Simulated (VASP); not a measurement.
# LiTaF6 (R-3): formation energy of a point defect, part 3 of 7

Aim: the formation energy and local structure of a point defect in LiTaF6 (R-3). The start is a computed cell from the Materials Project.

VASP 6.6.1, plane waves and PAW; the level of theory is named at each step.

So far. Step 2 (The host at zero pressure): The run ended after 24 ionic steps, 0.017 eV below its first step, once forces and stress met EDIFFG = -0.02. Step 3 (Relax the host again, on a new basis): The run ended after 5 ionic steps, 0.001 eV below its first step, once forces and stress met EDIFFG = -0.02. The relaxed cell has a = 5.299, c = 13.693 Å (conventional setting).

## (4) The host's dielectric tensor, for the charge correction

Level of this step: PBEsol; plane waves and PAW (Li, Ta, F) (VASP).

Charged cells interact with their images through the host's screening, so the correction needs its dielectric constant.

File INCAR:

```
SYSTEM = LiTaF6
PREC = Accurate
ENCUT = 400
EDIFF = 1E-08
NELM = 120
ISMEAR = 0
SIGMA = 0.05
LREAL = .FALSE.
ALGO = Normal
GGA = PS
NBANDS = 32
LASPH = .TRUE.
LWAVE = .FALSE.
LCHARG = .FALSE.
KPAR = 4
LEPSILON = .TRUE.
IBRION = 8
NSW = 1
```

File POSCAR:

```
LiTaF6
1.0
    2.6493478209      1.5296016330      4.5644375728
   -2.6493477659      1.5296017284      4.5644375728
   -0.0000000551     -3.0592032580      4.5644375725
Li Ta F
1 1 6
Direct
    0.5000000000      0.5000000000      0.5000000000
    0.0000000000      0.0000000000      0.0000000000
    0.6690669095      0.2438978642      0.8455232535
    0.2438978642      0.8455232535      0.6690669095
    0.8455232535      0.6690669095      0.2438978642
    0.3309330905      0.7561021358      0.1544767465
    0.7561021358      0.1544767465      0.3309330905
    0.1544767465      0.3309330905      0.7561021358
```

File KPOINTS:

```
Automatic mesh
0
Gamma
5 5 5
0 0 0
```

Potentials, in the order of the species: Li, Ta and F (PBE family, release 64).

Started as:

```sh
> mpirun -np 4 vasp_std
```

The log of the run:

```text
[... set-up lines as in an earlier step ...]
 entering main loop
       N       E                     dE             d eps       ncg     rms          rms(c)
DAV:   1     0.279247217516E+03    0.27925E+03   -0.23064E+04  1488   0.113E+03
DAV:   2    -0.441189713294E+02   -0.32337E+03   -0.31399E+03  1936   0.309E+02
DAV:   3    -0.592324051466E+02   -0.15113E+02   -0.15067E+02  1840   0.698E+01
DAV:   4    -0.593529715611E+02   -0.12057E+00   -0.12054E+00  1752   0.698E+00
DAV:   5    -0.593542975567E+02   -0.13260E-02   -0.13259E-02  1832   0.701E-01    0.385E+01
DAV:   6    -0.524874222517E+02    0.68669E+01   -0.20465E+01  1712   0.265E+01    0.159E+01
DAV:   7    -0.522473156003E+02    0.24011E+00   -0.12887E+00  1800   0.649E+00    0.900E+00
DAV:   8    -0.521914212589E+02    0.55894E-01   -0.16434E-01  1744   0.309E+00    0.146E+00
DAV:   9    -0.521789400080E+02    0.12481E-01   -0.34097E-02  1736   0.133E+00    0.873E-01
DAV:  10    -0.521796702390E+02   -0.73023E-03   -0.35977E-03  1776   0.362E-01    0.643E-02
DAV:  11    -0.521800127964E+02   -0.34256E-03   -0.29012E-04  1704   0.116E-01    0.324E-02
DAV:  12    -0.521800548356E+02   -0.42039E-04   -0.11161E-04  1872   0.729E-02    0.350E-02
DAV:  13    -0.521800509717E+02    0.38639E-05   -0.14352E-05  1744   0.277E-02    0.496E-03
DAV:  14    -0.521800517513E+02   -0.77960E-06   -0.22011E-06  1816   0.917E-03    0.240E-03
DAV:  15    -0.521800517316E+02    0.19640E-07   -0.26305E-07  1800   0.324E-03    0.810E-04
DAV:  16    -0.521800517656E+02   -0.33913E-07   -0.20687E-08  1288   0.960E-04    0.416E-04
DAV:  17    -0.521800517656E+02   -0.50022E-10   -0.21231E-09  1240   0.295E-04
   1 F= -.52180052E+02 E0= -.52180052E+02  d E =-.139896E-19
 Linear response reoptimize wavefunctions to high precision
DAV:   1    -0.521800517628E+02    0.27649E-08   -0.45135E-10  1232   0.131E-04
DAV:   2    -0.521800517629E+02   -0.45475E-10   -0.94732E-11  1168   0.484E-05
 Linear response G [H, r] |phi>, progress :
  Direction:   1
       N       E                     dE             d eps       ncg     rms
RMM:   1    -0.176751140688E+03   -0.17675E+03    0.16244E+02  3193   0.998E+01
RMM:   2    -0.175584641183E+03    0.11665E+01   -0.73449E+00  2389   0.151E+01
RMM:   3    -0.175636177507E+03   -0.51536E-01   -0.19216E-01  2480   0.149E+00
RMM:   4    -0.175640517711E+03   -0.43402E-02   -0.58575E-03  2534   0.247E-01
RMM:   5    -0.175640731240E+03   -0.21353E-03   -0.56683E-04  2568   0.586E-02
RMM:   6    -0.175640751954E+03   -0.20714E-04   -0.13947E-04  2596   0.167E-02
RMM:   7    -0.175640753977E+03   -0.20225E-05   -0.10799E-04  2497   0.551E-03
RMM:   8    -0.175640753941E+03    0.35669E-07   -0.10258E-04  2400   0.246E-03
RMM:   9    -0.175640753928E+03    0.13380E-07   -0.10228E-04  2349   0.155E-03
RMM:  10    -0.175640753958E+03   -0.29848E-07   -0.10342E-04  2304   0.131E-03
RMM:  11    -0.175640755371E+03   -0.14134E-05   -0.11128E-04  2274   0.125E-03
RMM:  12    -0.175640752310E+03    0.30609E-05   -0.28410E-05  2097   0.123E-03
RMM:  13    -0.175640753337E+03   -0.10270E-05    0.17558E-04  2018   0.123E-03
 Linear response G [H, r] |phi>, progress :
  Direction:   2
       N       E                     dE             d eps       ncg     rms
RMM:   1    -0.177722286998E+03   -0.17772E+03    0.15452E+02  3208   0.100E+02
RMM:   2    -0.176335075771E+03    0.13872E+01   -0.72124E+00  2416   0.150E+01
RMM:   3    -0.176386777081E+03   -0.51701E-01   -0.19924E-01  2484   0.150E+00
RMM:   4    -0.176391301444E+03   -0.45244E-02   -0.56157E-03  2544   0.249E-01
RMM:   5    -0.176391505940E+03   -0.20450E-03   -0.47499E-04  2572   0.595E-02
RMM:   6    -0.176391527226E+03   -0.21286E-04   -0.34810E-05  2597   0.168E-02
RMM:   7    -0.176391528916E+03   -0.16894E-05   -0.14562E-06  2498   0.558E-03
RMM:   8    -0.176391529119E+03   -0.20311E-06    0.18309E-06  2403   0.247E-03
RMM:   9    -0.176391529158E+03   -0.38858E-07    0.26420E-06  2338   0.155E-03
RMM:  10    -0.176391529166E+03   -0.87270E-08    0.59800E-06  2304   0.130E-03
RMM:  11    -0.176391529166E+03    0.52731E-09   -0.21223E-06  2292   0.124E-03
RMM:  12    -0.176391529162E+03    0.33588E-08    0.64430E-05  2108   0.123E-03
RMM:  13    -0.176391529272E+03   -0.10942E-06    0.44765E-05  2055   0.122E-03
 Linear response G [H, r] |phi>, progress :
  Direction:   3
       N       E                     dE             d eps       ncg     rms
RMM:   1    -0.177289007590E+03   -0.17729E+03    0.15742E+02  3212   0.100E+02
RMM:   2    -0.175984439664E+03    0.13046E+01   -0.74056E+00  2411   0.151E+01
RMM:   3    -0.176039228825E+03   -0.54789E-01   -0.19553E-01  2457   0.152E+00
RMM:   4    -0.176043820958E+03   -0.45921E-02   -0.59489E-03  2535   0.255E-01
RMM:   5    -0.176044037943E+03   -0.21699E-03   -0.47800E-04  2539   0.606E-02
RMM:   6    -0.176044059675E+03   -0.21731E-04   -0.37297E-05  2590   0.171E-02
RMM:   7    -0.176044061465E+03   -0.17908E-05   -0.32629E-06  2494   0.562E-03
RMM:   8    -0.176044061652E+03   -0.18688E-06    0.55836E-08  2391   0.241E-03
RMM:   9    -0.176044061712E+03   -0.59146E-07   -0.11332E-06  2352   0.147E-03
RMM:  10    -0.176044061686E+03    0.25627E-07   -0.66806E-06  2312   0.122E-03
RMM:  11    -0.176044061595E+03    0.91187E-07   -0.23122E-05  2250   0.115E-03
RMM:  12    -0.176044061553E+03    0.41252E-07   -0.36231E-05  2126   0.114E-03
RMM:  13    -0.176044061580E+03   -0.26260E-07    0.98674E-05  2045   0.114E-03
 Linear response to external field (no local field effect), progress :
  Direction:   1
       N       E                     dE             d eps       ncg     rms          rms(c)
RMM:   1    -0.437674522028E+00   -0.43767E+00   -0.13473E+00  3009   0.310E+00
RMM:   2    -0.444985823550E+00   -0.73113E-02   -0.11163E-02  2362   0.535E-01
RMM:   3    -0.445124546692E+00   -0.13872E-03   -0.30243E-04  2489   0.580E-02
RMM:   4    -0.445132694049E+00   -0.81474E-05   -0.13618E-05  2512   0.106E-02
RMM:   5    -0.445133260549E+00   -0.56650E-06   -0.14062E-06  2468   0.280E-03
RMM:   6    -0.445133321411E+00   -0.60862E-07   -0.11522E-07  2217   0.809E-04
RMM:   7    -0.445133326276E+00   -0.48654E-08   -0.20351E-08  2012   0.281E-04
 change of polarisation eV/A/(eV/A) component  1 :     0.890    -0.030    -0.017
 dielectric tensor                  component  1 :     2.452    -0.048    -0.028
 Linear response to external field (no local field effect), progress :
  Direction:   2
       N       E                     dE             d eps       ncg     rms          rms(c)
RMM:   1    -0.446745859594E+00   -0.44675E+00   -0.13866E+00  3041   0.312E+00
RMM:   2    -0.454229669863E+00   -0.74838E-02   -0.11119E-02  2354   0.530E-01
[...]
RMM:   3    -0.654311727163E-01    0.31921E-02   -0.41432E-03  6488   0.268E-01    0.155E-01
RMM:   4    -0.642795756548E-01    0.11516E-02   -0.83261E-04  6614   0.162E-01    0.726E-02
RMM:   5    -0.637556712915E-01    0.52390E-03   -0.58981E-04  6687   0.129E-01    0.168E-02
RMM:   6    -0.638073795935E-01   -0.51708E-04   -0.33321E-05  6486   0.213E-02    0.643E-03
RMM:   7    -0.638157064698E-01   -0.83269E-05   -0.43332E-05  6923   0.103E-02    0.167E-03
RMM:   8    -0.638153560133E-01    0.35046E-06   -0.49913E-05  6841   0.204E-03    0.378E-04
RMM:   9    -0.638151396144E-01    0.21640E-06   -0.34631E-06  7333   0.574E-04    0.228E-04
RMM:  10    -0.638152798255E-01   -0.14021E-06   -0.35296E-06  6927   0.225E-04    0.681E-05
RMM:  11    -0.638153451645E-01   -0.65339E-07   -0.14468E-06  7465   0.108E-04    0.276E-05
RMM:  12    -0.638153555066E-01   -0.10342E-07    0.59490E-08  7407   0.440E-05    0.453E-06
RMM:  13    -0.638153548300E-01    0.67651E-09   -0.51924E-07  7585   0.309E-05    0.366E-06
RMM:  14    -0.638153525435E-01    0.22866E-08   -0.32762E-07  7683   0.249E-05    0.153E-06
RMM:  15    -0.638153504808E-01    0.20627E-08   -0.38653E-07  7762   0.235E-05    0.434E-07
RMM:  16    -0.638153505560E-01   -0.75216E-10   -0.34423E-07  6979   0.232E-05    0.283E-07
RMM:  17    -0.638153501788E-01    0.37726E-09   -0.32816E-07  6310   0.230E-05    0.529E-08
 first order change of Fermi-energy   0.28774E-02
 force on displaced ion       2 direction 1 : -40.695   0.001   0.000
 Born effective charge ion    2 direction 1 :   4.995  -0.128   0.000
 Linear response progress:
  Degree of freedom:   4/  7
       N       E                     dE             d eps       ncg     rms          rms(c)
RMM:   1    -0.808081890514E-01   -0.80808E-01   -0.23929E-02  4039   0.165E+00
RMM:   2    -0.689994480504E-01    0.11809E-01   -0.69204E-03  2319   0.478E-01    0.234E-01
RMM:   3    -0.656352088222E-01    0.33642E-02   -0.41344E-03  2370   0.272E-01    0.156E-01
RMM:   4    -0.644059789848E-01    0.12292E-02   -0.88580E-04  2424   0.168E-01    0.724E-02
RMM:   5    -0.638356210747E-01    0.57036E-03   -0.63698E-04  2434   0.135E-01    0.175E-02
RMM:   6    -0.638884127845E-01   -0.52792E-04   -0.23711E-05  2323   0.231E-02    0.653E-03
RMM:   7    -0.638966564841E-01   -0.82437E-05   -0.52926E-06  2509   0.110E-02    0.193E-03
RMM:   8    -0.638959258134E-01    0.73067E-06   -0.14213E-07  2459   0.256E-03    0.383E-04
RMM:   9    -0.638956090510E-01    0.31676E-06    0.71051E-09  2613   0.613E-04    0.206E-04
RMM:  10    -0.638958689233E-01   -0.25987E-06   -0.60148E-08  2573   0.241E-04    0.589E-05
RMM:  11    -0.638959062486E-01   -0.37325E-07   -0.43580E-08  2669   0.754E-05    0.224E-05
RMM:  12    -0.638959186316E-01   -0.12383E-07   -0.32488E-08  2552   0.378E-05    0.498E-06
RMM:  13    -0.638959190376E-01   -0.40605E-09   -0.25861E-07  2828   0.194E-05    0.335E-06
RMM:  14    -0.638959111431E-01    0.78945E-08   -0.27170E-08  2623   0.180E-05    0.366E-07
 first order change of Fermi-energy  -0.36595E-02
 force on displaced ion       2 direction 3 :   0.000  -0.000 -42.269
 Born effective charge ion    2 direction 3 :  -0.000   0.000   4.904
 Linear response progress:
  Degree of freedom:   5/  7
       N       E                     dE             d eps       ncg     rms          rms(c)
RMM:   1    -0.537810852246E+00   -0.53781E+00    0.67330E-01  7588   0.373E+00
RMM:   2    -0.535542152221E+00    0.22687E-02   -0.81598E-03  6097   0.518E-01    0.395E-01
RMM:   3    -0.536597710238E+00   -0.10556E-02   -0.90963E-04  6493   0.141E-01    0.266E-01
RMM:   4    -0.537870956176E+00   -0.12732E-02   -0.41067E-04  6719   0.111E-01    0.890E-02
RMM:   5    -0.538417115913E+00   -0.54616E-03   -0.27007E-05  5748   0.287E-02    0.135E-02
RMM:   6    -0.538298329002E+00    0.11879E-03   -0.10455E-05  6847   0.161E-02    0.355E-03
RMM:   7    -0.538280856261E+00    0.17473E-04   -0.29340E-06  7074   0.423E-03    0.174E-03
RMM:   8    -0.538272783474E+00    0.80728E-05   -0.43122E-06  6695   0.149E-03    0.753E-04
RMM:   9    -0.538272128056E+00    0.65542E-06   -0.40618E-07  7134   0.826E-04    0.166E-04
RMM:  10    -0.538274572424E+00   -0.24444E-05   -0.47654E-07  6978   0.373E-04    0.613E-05
RMM:  11    -0.538274610552E+00   -0.38128E-07   -0.23300E-07  7407   0.125E-04    0.169E-05
RMM:  12    -0.538274539419E+00    0.71133E-07   -0.25392E-07  7269   0.816E-05    0.850E-06
RMM:  13    -0.538274500950E+00    0.38469E-07   -0.40615E-08  7717   0.631E-05    0.426E-06
RMM:  14    -0.538274508899E+00   -0.79494E-08    0.18560E-08  7495   0.557E-05    0.269E-06
 first order change of Fermi-energy  -0.21070E-01
 force on displaced ion       3 direction 1 : -15.509   3.178  -9.483
 Born effective charge ion    3 direction 1 :  -1.437   0.241  -0.648
 Linear response progress:
  Degree of freedom:   6/  7
       N       E                     dE             d eps       ncg     rms          rms(c)
RMM:   1    -0.536467582528E+00   -0.53647E+00    0.56871E-01  7481   0.365E+00
RMM:   2    -0.534711414518E+00    0.17562E-02   -0.75985E-03  5880   0.464E-01    0.139E-01
RMM:   3    -0.535945116586E+00   -0.12337E-02   -0.46257E-04  6251   0.114E-01    0.861E-02
RMM:   4    -0.537204446314E+00   -0.12593E-02   -0.14423E-04  5746   0.651E-02    0.243E-02
RMM:   5    -0.537570868369E+00   -0.36642E-03   -0.18929E-05  6383   0.201E-02    0.767E-03
RMM:   6    -0.537515477466E+00    0.55391E-04   -0.27061E-06  6847   0.862E-03    0.241E-03
RMM:   7    -0.537514511820E+00    0.96565E-06   -0.84862E-07  7125   0.271E-03    0.149E-03
RMM:   8    -0.537507064856E+00    0.74470E-05   -0.22166E-06  6679   0.115E-03    0.368E-04
RMM:   9    -0.537507688050E+00   -0.62319E-06   -0.38319E-07  7324   0.386E-04    0.150E-04
RMM:  10    -0.537508276359E+00   -0.58831E-06   -0.31543E-07  7153   0.196E-04    0.423E-05
RMM:  11    -0.537508064746E+00    0.21161E-06   -0.18115E-07  7655   0.961E-05    0.159E-05
RMM:  12    -0.537508015062E+00    0.49684E-07   -0.10318E-09  7189   0.625E-05    0.589E-06
RMM:  13    -0.537508049762E+00   -0.34700E-07   -0.13845E-08  7614   0.519E-05    0.366E-06
RMM:  14    -0.537508050251E+00   -0.48933E-09   -0.22197E-08  7451   0.479E-05    0.180E-06
 first order change of Fermi-energy   0.34610E+00
 force on displaced ion       3 direction 2 :   3.179  -3.401   2.331
 Born effective charge ion    3 direction 2 :   0.254  -0.641   0.185
 Linear response progress:
  Degree of freedom:   7/  7
       N       E                     dE             d eps       ncg     rms          rms(c)
RMM:   1    -0.536923624256E+00   -0.53692E+00    0.62649E-01  7584   0.370E+00
RMM:   2    -0.535539778937E+00    0.13838E-02   -0.78460E-03  6014   0.489E-01    0.296E-01
RMM:   3    -0.536699215838E+00   -0.11594E-02   -0.75808E-04  6370   0.135E-01    0.198E-01
RMM:   4    -0.537907229531E+00   -0.12080E-02   -0.29062E-04  6652   0.912E-02    0.681E-02
RMM:   5    -0.538433003436E+00   -0.52577E-03   -0.23659E-05  5719   0.283E-02    0.114E-02
RMM:   6    -0.538341269072E+00    0.91734E-04   -0.53038E-06  6904   0.122E-02    0.301E-03
RMM:   7    -0.538321630911E+00    0.19638E-04   -0.17645E-06  7148   0.328E-03    0.154E-03
RMM:   8    -0.538314186553E+00    0.74444E-05   -0.34760E-06  6766   0.125E-03    0.589E-04
RMM:   9    -0.538313004184E+00    0.11824E-05   -0.63440E-07  7068   0.566E-04    0.142E-04
RMM:  10    -0.538314594248E+00   -0.15901E-05   -0.65069E-07  7094   0.291E-04    0.492E-05
RMM:  11    -0.538314664567E+00   -0.70320E-07   -0.31463E-07  7434   0.118E-04    0.171E-05
RMM:  12    -0.538314657510E+00    0.70579E-08   -0.17605E-07  7322   0.761E-05    0.103E-05
RMM:  13    -0.538314616611E+00    0.40898E-07   -0.63469E-09  7600   0.651E-05    0.495E-06
RMM:  14    -0.538314630480E+00   -0.13869E-07    0.29889E-08  7545   0.586E-05    0.209E-06
RMM:  15    -0.538314628472E+00    0.20077E-08    0.51305E-08  7566   0.563E-05    0.772E-07
 first order change of Fermi-energy  -0.10143E+00
 force on displaced ion       3 direction 3 :  -9.483   2.330  -9.327
 Born effective charge ion    3 direction 3 :  -0.654   0.197  -1.037
 Born effective charges drift removed
 Linear response finished
```

Run time: 16 min. Hardware: 4 MPI ranks of AMD EPYC 7R43, shared host; peak memory 2.2 GiB; 59 min of CPU time.

[end of part 3 of 7]

[Lines on the potential files, build, host, timing and source positions are cut from VASP's logs without a mark.]

[Logs are printed without paths, hosts, clocks, repeated set-up lines and the standing remarks that a program may print on its own settings, such as how far it seeks lower states.]

[Hosts, paths, dates, database ids (printed as entryN), source tags and the programs' standing remarks are cut or masked in the printed files.]

[In band tables of VASP the shares of atoms and orbitals are scaled to a sum of 1 inside the atoms' spheres.]

[Runs that stopped without an error message from VASP are left out.]
